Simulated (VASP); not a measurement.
YIn: phonons with r2SCAN

YIn:

```xyz
2
Lattice="3.5424 0.0000 0.0000 0.0000 3.5424 0.0000 0.0000 0.0000 4.1950" Properties=species:S:1:pos:R:3 pbc="T T T"
In    1.7712    1.7712    2.0975
Y     0.0000    0.0000    0.0000
```

The cell comes from a database or a generator and needn't be the stable form of this composition.

```
Program                : VASP 6.6.1
Task                   : phonons
Functional             : r2SCAN
Potentials or basis    : VASP PAW PBE potentials, release 64 (In_d, Y_sv)
Cutoff                 : 600 eV
k mesh                 : 6 × 6 × 5
Occupations            : methfessel-paxton, width 0.1 eV
Spin                   : no spin polarisation
Further INCAR settings : ALGO = Normal; EDIFF = 1e-08; IBRION = 6; POTIM = 0.015; NSW = 1
```

```json
{"Relaxed volume": "26.26 Å³/atom", "Relaxed cell": "a = 3.429 Å, b = 3.429 Å, c = 4.467 Å, α = 90.00°, β = 90.00°, γ = 90.00°", "Space group after relaxing (to 0.05 Å)": "P4/mmm (No. 123)", "Highest phonon frequency at Γ, LO-TO splitting left out": "157 cm⁻¹"}
```

Step by step:
| step | energy change (eV) | largest force (eV/Å) | pressure (GPa) | volume (Å³) |
| --- | --- | --- | --- | --- |
| 1 | 0.0000 | 0.0000 | -0.04 | 52.64 |
| 2 | -0.0066 | 0.0000 | 0.03 | 52.58 |
| 3 | -0.0105 | 0.0000 | 0.15 | 52.52 |
| 4 | -0.0205 | 0.0000 | 0.34 | 52.34 |
| 5 | -0.0188 | 0.0000 | 0.52 | 51.88 |
| 6 | -0.0241 | 0.0000 | 0.41 | 52.13 |
| 7 | -0.0242 | 0.0000 | 0.41 | 52.16 |
| 8 | -0.0228 | 0.0000 | -0.77 | 53.14 |
| 9 | -0.0246 | 0.0000 | 0.03 | 52.46 |
| 10 | -0.0246 | 0.0000 | 0.03 | 52.47 |
| 11 | -0.0247 | 0.0000 | 0.01 | 52.49 |
| 12 | -0.0247 | 0.0000 | -0.01 | 52.53 |

Final structure:
```
In Y
1.0
     3.42920    0.00000    0.00000
     0.00000    3.42920    0.00000
     0.00000    0.00000    4.46681
In Y
1 1
Direct
  0.50000 0.50000 0.50000
  0.00000 0.00000 0.00000
```

Phonon frequencies in cm⁻¹ (negative: imaginary):
```tsv
q point	frequencies
(0.000, 0.000, 0.000)	0 0 0 121 121 157
```

It took 20 min on 1 thread of Intel(R) Xeon(R) 6975P-C (Granite Rapids), with other jobs on the host, peak memory 0.3 GiB.

Caveat: the PAW data sets were made with another functional, which shifts forces and pressure a little.
